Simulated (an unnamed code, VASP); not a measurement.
# SiO2 in two plane-wave programs

Wanted: the spread between two codes on one cell, functional and k mesh. The cell is taken from a series of runs on this material, whose earlier steps may have relaxed, scaled, displaced or heated it; both programs get it as it stands.

Method: plane waves, with VASP 6.6.1 beside it; PBEsol, in the unnamed code.

**1. The structure**

It takes space group I-42d (No. 122, tetragonal). Conventional cell: a = 4.980 Å, b = 4.980 Å, c = 7.338 Å, α = 90.00°, β = 90.00°, γ = 90.00°. Si has 4 O at 1.62 Å nearest. O has 2 Si at 1.62 Å nearest. Farther neighbours and most contacts between anions are not listed.

Coordinates:

```cif
data_structure
_symmetry_space_group_name_H-M 'P 1'
_symmetry_Int_Tables_number 1
_cell_length_a 5.0857
_cell_length_b 5.0857
_cell_length_c 5.0857
_cell_angle_alpha 121.364
_cell_angle_beta 121.364
_cell_angle_gamma 87.652
_cell_volume 91.01
loop_
_atom_site_label
_atom_site_type_symbol
_atom_site_fract_x
_atom_site_fract_y
_atom_site_fract_z
_atom_site_occupancy
Si1 Si 0.00000 0.00000 0.00000 1
Si2 Si 0.75000 0.25000 0.50000 1
O3 O 0.97179 0.62500 0.84679 1
O4 O 0.37500 0.22179 0.34679 1
O5 O 0.77821 0.12500 0.15321 1
O6 O 0.87500 0.02821 0.65321 1
```

**2. The unnamed code: relaxation of cell and atoms, PBEsol**

The unnamed code runs on its PAW soft_1 files.

The relaxed volume is the usual yardstick between codes: in a stiff, nearly cubic crystal its relative difference is about their pressure difference at one cell divided by the bulk modulus.

input.yaml

```yaml
crystal:
  lattice:
    - [-2.4902225713, 2.4902225713, 3.6690358154]
    - [2.4902225713, -2.4902225713, 3.6690358154]
    - [2.4902225713, 2.4902225713, -3.6690358154]
  atoms:
    - { symbol: Si, position: [0.0, 0.0, 0.0] }
    - { symbol: Si, position: [0.75, 0.25, 0.5] }
    - { symbol: O, position: [0.9717891287, 0.625, 0.8467891287] }
    - { symbol: O, position: [0.375, 0.2217891287, 0.3467891287] }
    - { symbol: O, position: [0.7782108713, 0.125, 0.1532108713] }
    - { symbol: O, position: [0.875, 0.0282108713, 0.6532108713] }
kpoints:
  mp_grid: { grid: [6, 6, 6] }
hamiltonian:
  xc: pbesol
  pseudopotentials: { kind: paw, paw: { folder: soft_1 }, xc_functional: pbe }
scf:
  occupations: { method: fixed }
output:
  forces: true
  stress: true
  eigenvalues: true
basis:
  ecutwfc: 600.0
relax:
  adjacent_minimum: "off"
  f_tol: 0.001
  max_steps: 60
  cell: { stress_tol: 0.01 }
```

On the command line:

```sh
$ dft run input.yaml --threads 8 --pin off --max-ram 16384MiB --backend cpu --events-out ev --progress --plain --runs-dir out
```

Numbers of over 12 decimals in the logs are rounded to 6 here.

Output:

```text
Engine: dft, aarch64-unknown-linux-gnu
Pseudopotentials: kind: paw
Pseudopotential: Si, paw, valence charge 4, recommended cutoff 420 eV (normal), soft_1/Si.paw
Pseudopotential: O, paw, valence charge 6, recommended cutoff 420 eV (normal), soft_1/O.paw
Functional definition: PBEsol
  exchange = pbesol_x
  correlation = pbesol_c
Crystal: 6 atoms, lattice volume = 91.010 Å³
Basis set: ecut = 600 eV, 3043 PW (Γ), exchange–correlation on 90×90×90 points (8 copies of the dense FFT grid, shifted against one another)
Bands: 22, of which v1, the nominal top of the filled ones, is band 16 counted from 1 (15 counted from 0)
Symmetry: 8 space group operations
Space group: I-42d (ITA 122), of the structure as read, at distance tolerance 4.5e-5 Å
k-points: 30 of 216 (time reversal used)
Non-local potential: Si, projectors of the file, l = 0: 2, l = 1: 2, l = 2: 1
Non-local potential: O, projectors of the file, l = 0: 2, l = 1: 2, l = 2: 1
PAW form: soft (Blöchl's): semilocal exchange-correlation on the pseudo side does not see the compensation charge
PAW frozen core: Si, regenerated for the run's functional, and the local potential with it (the file was generated under x = pbe(κ = 0.804, μ = 0.219515), c = pbe(β = 0.066725))
PAW frozen core: O, regenerated for the run's functional, and the local potential with it (the file was generated under x = pbe(κ = 0.804, μ = 0.219515), c = pbe(β = 0.066725))
PAW one-centre angular grid: Si, 110 points (default); XC on 64 Gauss nodes
PAW one-centre angular grid: O, 110 points (default); XC on 64 Gauss nodes
Initial density: superposition of atomic densities (chi_scale 0.1, normalization cell, long waves kept (reshape's long-wave potential 0.00 eV rms))
Initial wavefunctions: pseudopotential atomic-orbital guess
Functional: x = pbesol(κ = 0.804, μ = 0.123457), c = pbesol(β = 0.046)
SCF iter   1: F=—  HF=-3496.309258 eV  |F-HF|=—  |Δ(HF+E_count)|=         —  Δρ=1.14e-1  dr2=1.07e1  ethr=3.10e-3  ⟨swp⟩=5.0  Hψ=3182  notcnv=0  defer=92
preconditioner: auto → none  [insulator: Δε(μ)=7.229 eV  Ē_g=17.734 eV  n_scr=14 (ndim 8)  ℏωp=22.0 eV  f_vac=0.151  ε∞_Penn≈2.5]
SCF iter   2: F=—  HF=-3493.654992 eV  |F-HF|=—  |Δ(HF+E_count)|=    2.65e0  Δρ=6.07e-2  dr2=1.42e0  ethr=3.10e-3  ⟨swp⟩=3.9  Hψ=1966  notcnv=0  defer=94
SCF iter   3: F=—  HF=-3493.278235 eV  |F-HF|=—  |Δ(HF+E_count)|=   3.77e-1  Δρ=1.86e-2  dr2=1.42e-1  ethr=3.10e-3  ⟨swp⟩=2.1  Hψ=1240  notcnv=0  defer=76
SCF iter   4: F=—  HF=-3493.289045 eV  |F-HF|=—  |Δ(HF+E_count)|=   1.08e-2  Δρ=1.11e-3  dr2=6.22e-4  ethr=4.43e-4  ⟨swp⟩=2.7  Hψ=1231  notcnv=0  defer=114
SCF iter   5: F=—  HF=-3493.289497 eV  |F-HF|=—  |Δ(HF+E_count)|=   4.53e-4  Δρ=1.77e-4  dr2=1.24e-5  ethr=1.94e-6  ⟨swp⟩=2.1  Hψ=1057  notcnv=0  defer=120
SCF iter   6: F=—  HF=-3493.289588 eV  |F-HF|=—  |Δ(HF+E_count)|=   9.05e-5  Δρ=1.98e-5  dr2=1.22e-7  ethr=3.88e-8  ⟨swp⟩=2.2  Hψ=1042  notcnv=0  defer=109
SCF iter   7: F=-3493.289588 eV  HF=-3493.289588 eV  |F-HF|=5.12e-10  |Δ(HF+E_count)|=   2.49e-7  Δρ=2.49e-6  dr2=3.47e-9  ethr=3.13e-10  ⟨swp⟩=14.8  Hψ=4582  notcnv=0
SCF 1 converged in 7 iterations: F = -3493.289588 eV  dr2 = 3.47e-9
  greatest PAW one-centre occupation: 0.859 electrons in one spin orbital (limit 2), on the O atom at site 5 (counted from 0), in its partial waves of l = 0
relax step   1: F+E_penalty+E_count = -3493.28958825 eV  Δ(F+E_penalty+E_count) = +0.000e0 eV  max|allowed force component| = 9.364e-4 eV/Å  Δτ_max = 0.0000 Å  P = -0.007 GPa  Ω = 91.010 Å³  (7 SCF iters, dr2 threshold 1.00e-7 eV, accepted)
[...]
relax step   2: F+E_penalty+E_count = -3493.28958898 eV  Δ(F+E_penalty+E_count) = -7.308e-7 eV  max|allowed force component| = 7.611e-4 eV/Å  Δτ_max = 0.0001 Å  P = -0.004 GPa  Ω = 91.010 Å³  energy of the carried Pulay correction = -5.068e-8 eV  (3 SCF iters, dr2 threshold 9.83e-10 eV, accepted)
[...]
relax step   3: F+E_penalty+E_count = -3493.28958885 eV  Δ(F+E_penalty+E_count) = +1.329e-7 eV  max|allowed force component| = 8.264e-4 eV/Å  Δτ_max = 0.0003 Å  P = -0.004 GPa  Ω = 91.024 Å³  energy of the carried Pulay correction = -1.667e-6 eV  (5 SCF iters, dr2 threshold 4.59e-10 eV, accepted)
[...]
relax step   4: F+E_penalty+E_count = -3493.28959153 eV  Δ(F+E_penalty+E_count) = -2.677e-6 eV  max|allowed force component| = 8.281e-4 eV/Å  Δτ_max = 0.0000 Å  P = -0.004 GPa  Ω = 91.024 Å³  stress off target by 5.23e-3 GPa  SCF on the basis re-selected at this cell (its energy is not comparable with the rows above)  (5 SCF iters)
basis re-selected at this cell: Δ(F+E_penalty+E_count) = -2.677e-6 eV, ΔP = +0.000 GPa vs the last step (what re-selecting the basis moved, of the pressure what is left beyond the Pulay correction that the steps carried, after the strain that the cell walked since its last selection, with what the two solves' SCF thresholds leave and, on support functions, any second-order correction that the steps lacked; it is no m [...]
SCF converged after 5 iterations
Free energy (F): -3493.289592 eV
Harris-Foulkes:  -3493.289592 eV  (|F-HF|=2.73e-12)
Internal energy: -3493.289592 eV  (E = F + TS)
E sigma→0 (E₀):  -3493.289592 eV
Fermi energy:    0.579316 eV
--- Per-component energies (eV) ---
  E_band       = -194.205595
  E_kinetic    = 774.000261
  E_local      = -2334.493819  (includes V_loc(G=0)·N_el)
  E_nonlocal   = 255.422894
  E_hartree    = 876.991624
  E_xc         = -396.353556
  E_vxc        = -460.679141  (∫ρ·V_xc dr)
  E_paw        = -1628.152036  (= ΣΔE_a)
  E_vpaw       = -182.439852  (= ΣTr[D̂ρ^β])
  E_aug_tail   = 0.000815  (compensation charges beyond the density's cutoff)
  E_ewald      = -1040.910047
  E_core_change = 0.204273  (= ΣΔE_core)
  E_smearing   = -0.000000  (= −TS)
  E_closure    = 0.000000  (closes the sum)
  Σ components = -3493.289592   (vs F -3493.289592, Δ=0.00e0)
--- Forces (eV/Å), atoms counted from 1 ---
  atom   1  Si    -0.00000000    -0.00000000    -0.00000000
  atom   2  Si     0.00000000     0.00000000    -0.00000000
  atom   3  O     -0.00000000    -0.00082811    -0.00000000
  atom   4  O     -0.00082811    -0.00000000     0.00000000
  atom   5  O     -0.00000000     0.00082811     0.00000000
  atom   6  O      0.00082811    -0.00000000    -0.00000000
  max |Σ_I F_I| component: 3.47e-17 eV/Å
--- Stress (GPa, compression-positive) ---
       -0.005225       0.000000      -0.000000
        0.000000      -0.005225       0.000000
        0.000000       0.000000      -0.001313
  P = ⅓ Tr σ = -0.0039 GPa (-0.039 kbar)
--- Band table (eV; the first three rows and the last of 30) ---
  k-point 0: bands = [... 12 lower, -0.9442, -0.1176, 0.5793, 0.5793, 6.3987, 9.2480, 11.0014, 11.0014, ... 2 higher]
  k-point 1: bands = [... 12 lower, -1.0150, -0.0702, 0.4976, 0.5024, 6.9694, 9.5750, 10.3327, 10.8234, ... 2 higher]
  k-point 2: bands = [... 12 lower, -0.8384, -0.0877, 0.3131, 0.3473, 8.3039, 10.0603, 10.1550, 10.7328, ... 2 higher]
  k-point 29: bands = [... 12 lower, -0.8848, -0.8848, 0.2610, 0.2610, 9.3905, 9.3905, 10.6924, 10.6924, ... 2 higher]
--- Relaxed structure (3 steps of the walk, 3 accepted, 1 SCFs on fresh bases) ---
  F+E_penalty+E_count = -3493.28959153 eV   max|allowed force component| = 8.281e-4 eV/Å   (the final SCF, on the basis selected at the relaxed cell)
  cell:  # Å, volume = 91.0236 Å³
    - [-2.490766, 2.490766, 3.667992]
    - [2.490766, -2.490766, 3.667992]
    - [2.490766, 2.490766, -3.667992]
  atoms:
    - { symbol: Si, position: [0, 0, 0] }
    - { symbol: Si, position: [0.75, 0.250000, 0.5] }
    - { symbol: O, position: [0.971714, 0.625000, 0.846714] }
    - { symbol: O, position: [0.375, 0.221714, 0.346714] }
    - { symbol: O, position: [0.778286, 0.125000, 0.153286] }
    - { symbol: O, position: [0.875000, 0.028286, 0.653286] }
```

Elapsed: 5.7 s, on 8 threads of Arm Neoverse V2, shared host; peak memory 0.5 GiB.

Reading the cycles: dr2 is the Hartree energy of the density residual (eV), the measure of convergence; HF is the Harris–Foulkes estimate of the energy, which meets the free energy F at convergence.

**3. VASP: relaxation of cell and atoms, PBEsol**

The same cell, functional and mesh now go to VASP, with its own data sets.

Lines of VASP's logs that name or quote its potential files are left out.

INCAR

```
SYSTEM = SiO2
PREC = Accurate
ENCUT = 600
EDIFF = 1E-07
NELM = 120
ISMEAR = 0
SIGMA = 0.01
LREAL = .FALSE.
ALGO = Normal
GGA = PS
NBANDS = 22
LORBIT = 11
LWAVE = .FALSE.
LCHARG = .FALSE.
ISIF = 3
IBRION = 2
NSW = 80
EDIFFG = -0.005
LASPH = .TRUE.
GGA_COMPAT = .FALSE.
NELMIN = 4
EFERMI = MIDGAP
KPAR = 2
```

POSCAR

```
SiO2
1.0
   -2.4902230000      2.4902230000      3.6690360000
    2.4902230000     -2.4902230000      3.6690360000
    2.4902230000      2.4902230000     -3.6690360000
Si O
2 4
Direct
    0.0000000000      0.0000000000      0.0000000000
    0.7500000000      0.2500000000      0.5000000000
    0.9717891229      0.6250000000      0.8467891229
    0.3750000000      0.2217891229      0.3467891229
    0.7782108771      0.1250000000      0.1532108771
    0.8750000000      0.0282108771      0.6532108771
```

KPOINTS

```
Automatic mesh
0
Gamma
6 6 6
0 0 0
```

Potentials, in the order of the species: Si and O (PBE family, release 64).

On the command line:

```sh
$ mpirun -np 2 vasp_std
```

Output:

```text
[banner, memory and clock lines left out]
running    2 mpi-ranks, on    1 nodes
 distrk:  each k-point on    1 cores,    2 groups
 distr:  one band on    1 cores,    1 groups

 POSCAR found type information on POSCAR SiO
 POSCAR found :  2 types and       6 ions
|                                                                             |
|               ----> ADVICE to this user running VASP <----                  |
|                                                                             |
|     You enforced a specific xc type in the INCAR file but a different       |
|     [... a line on the potential file left out ...]
|     I HOPE YOU KNOW WHAT YOU ARE DOING!                                     |
|                                                                             |

 LDA part: xc-table for (Slater+PW92), standard interpolation
 POSCAR, INCAR and KPOINTS ok, starting setup
 FFT: planning ... GRIDC
 FFT: planning ... GRID_SOFT
 FFT: planning ... GRID
 WAVECAR not read
 entering main loop
       N       E                     dE             d eps       ncg     rms          rms(c)
DAV:   1     0.206596744130E+03    0.20660E+03   -0.17427E+04  1320   0.145E+03
DAV:   2    -0.406178158196E+02   -0.24721E+03   -0.23799E+03  1820   0.312E+02
DAV:   3    -0.551341451257E+02   -0.14516E+02   -0.14461E+02  1668   0.815E+01
DAV:   4    -0.553009103153E+02   -0.16677E+00   -0.16661E+00  1656   0.981E+00
DAV:   5    -0.553036010918E+02   -0.26908E-02   -0.26901E-02  1614   0.124E+00    0.201E+01
DAV:   6    -0.494451025029E+02    0.58585E+01   -0.22490E+01  1560   0.305E+01    0.984E+00
DAV:   7    -0.493923222195E+02    0.52780E-01   -0.58499E-01  1584   0.462E+00    0.367E+00
DAV:   8    -0.493684771488E+02    0.23845E-01   -0.35096E-02  1620   0.172E+00    0.119E+00
DAV:   9    -0.493730437229E+02   -0.45666E-02   -0.14465E-02  1524   0.101E+00    0.296E-01
DAV:  10    -0.493756661122E+02   -0.26224E-02   -0.36866E-03  1500   0.378E-01    0.913E-02
DAV:  11    -0.493756421160E+02    0.23996E-04   -0.11836E-03  1656   0.237E-01    0.311E-02
DAV:  12    -0.493756533376E+02   -0.11222E-04   -0.96660E-05  1578   0.684E-02    0.154E-02
DAV:  13    -0.493756572414E+02   -0.39037E-05   -0.36243E-06  1650   0.136E-02    0.410E-03
DAV:  14    -0.493756574209E+02   -0.17953E-06   -0.85013E-07  1614   0.633E-03    0.149E-03
DAV:  15    -0.493756574694E+02   -0.48478E-07   -0.59858E-08  1146   0.181E-03
   1 F= -.49375657E+02 E0= -.49375657E+02  d E =-.493757E+02
 curvature:   0.00 expect dE= 0.000E+00 dE for cont linesearch  0.000E+00
 trial: gam= 0.00000 g(F)=  0.207E-04 g(S)=  0.338E-03 ort = 0.000E+00 (trialstep = 0.100E+01)
 search vector abs. value=  0.359E-03
 bond charge predicted
       N       E                     dE             d eps       ncg     rms          rms(c)
DAV:   1    -0.493769954671E+02   -0.13380E-02   -0.35122E-02  1536   0.155E+00    0.305E-01
DAV:   2    -0.493756192225E+02    0.13762E-02   -0.50271E-03  1572   0.504E-01    0.556E-02
DAV:   3    -0.493755980744E+02    0.21148E-04   -0.17295E-04  1596   0.864E-02    0.302E-02
DAV:   4    -0.493755863389E+02    0.11735E-04   -0.17231E-05  1584   0.294E-02    0.826E-03
DAV:   5    -0.493755847567E+02    0.15822E-05   -0.21764E-06  1644   0.994E-03    0.411E-03
DAV:   6    -0.493755842446E+02    0.51209E-06   -0.26162E-07  1250   0.355E-03    0.151E-03
DAV:   7    -0.493755843323E+02   -0.87692E-07   -0.12536E-08  1146   0.847E-04
   2 F= -.49375584E+02 E0= -.49375584E+02  d E =0.731371E-04
 trial-energy change:    0.000073  1 .order    0.000070   -0.000359    0.000498
 step:   0.4128(harm=  0.4188)  dis= 0.00021  next Energy=   -49.375731 (dE=-0.739E-04)
 bond charge predicted
       N       E                     dE             d eps       ncg     rms          rms(c)
DAV:   1    -0.493762118555E+02   -0.62761E-03   -0.12110E-02  1530   0.910E-01    0.179E-01
DAV:   2    -0.493757408984E+02    0.47096E-03   -0.17295E-03  1548   0.295E-01    0.328E-02
DAV:   3    -0.493757337861E+02    0.71123E-05   -0.59996E-05  1584   0.509E-02    0.176E-02
DAV:   4    -0.493757307613E+02    0.30248E-05   -0.59993E-06  1572   0.173E-02    0.483E-03
DAV:   5    -0.493757308213E+02   -0.59986E-07   -0.75108E-07  1626   0.585E-03
   3 F= -.49375731E+02 E0= -.49375731E+02  d E =-.733520E-04
 curvature:  -0.21 expect dE=-0.763E-06 dE for cont linesearch -0.168E-08
 trial: gam= 0.01488 g(F)=  0.199E-05 g(S)=  0.165E-05 ort =-0.170E-05 (trialstep = 0.883E+00)
 search vector abs. value=  0.367E-05
 reached required accuracy - stopping structural energy minimisation
```

(Continued in part 2 of 2.)

[Lines on the potential files, build, host, timing and source positions are cut from VASP's logs without a mark.]

[Logs are printed without paths, hosts, clocks, repeated set-up lines and the standing remarks that a program may print on its own settings, such as how far it seeks lower states.]

[Hosts, paths, dates, database ids (printed as entryN), source tags and the programs' standing remarks are cut or masked in the printed files.]

[VASP runs that did not converge can be left out without a line of their own.]
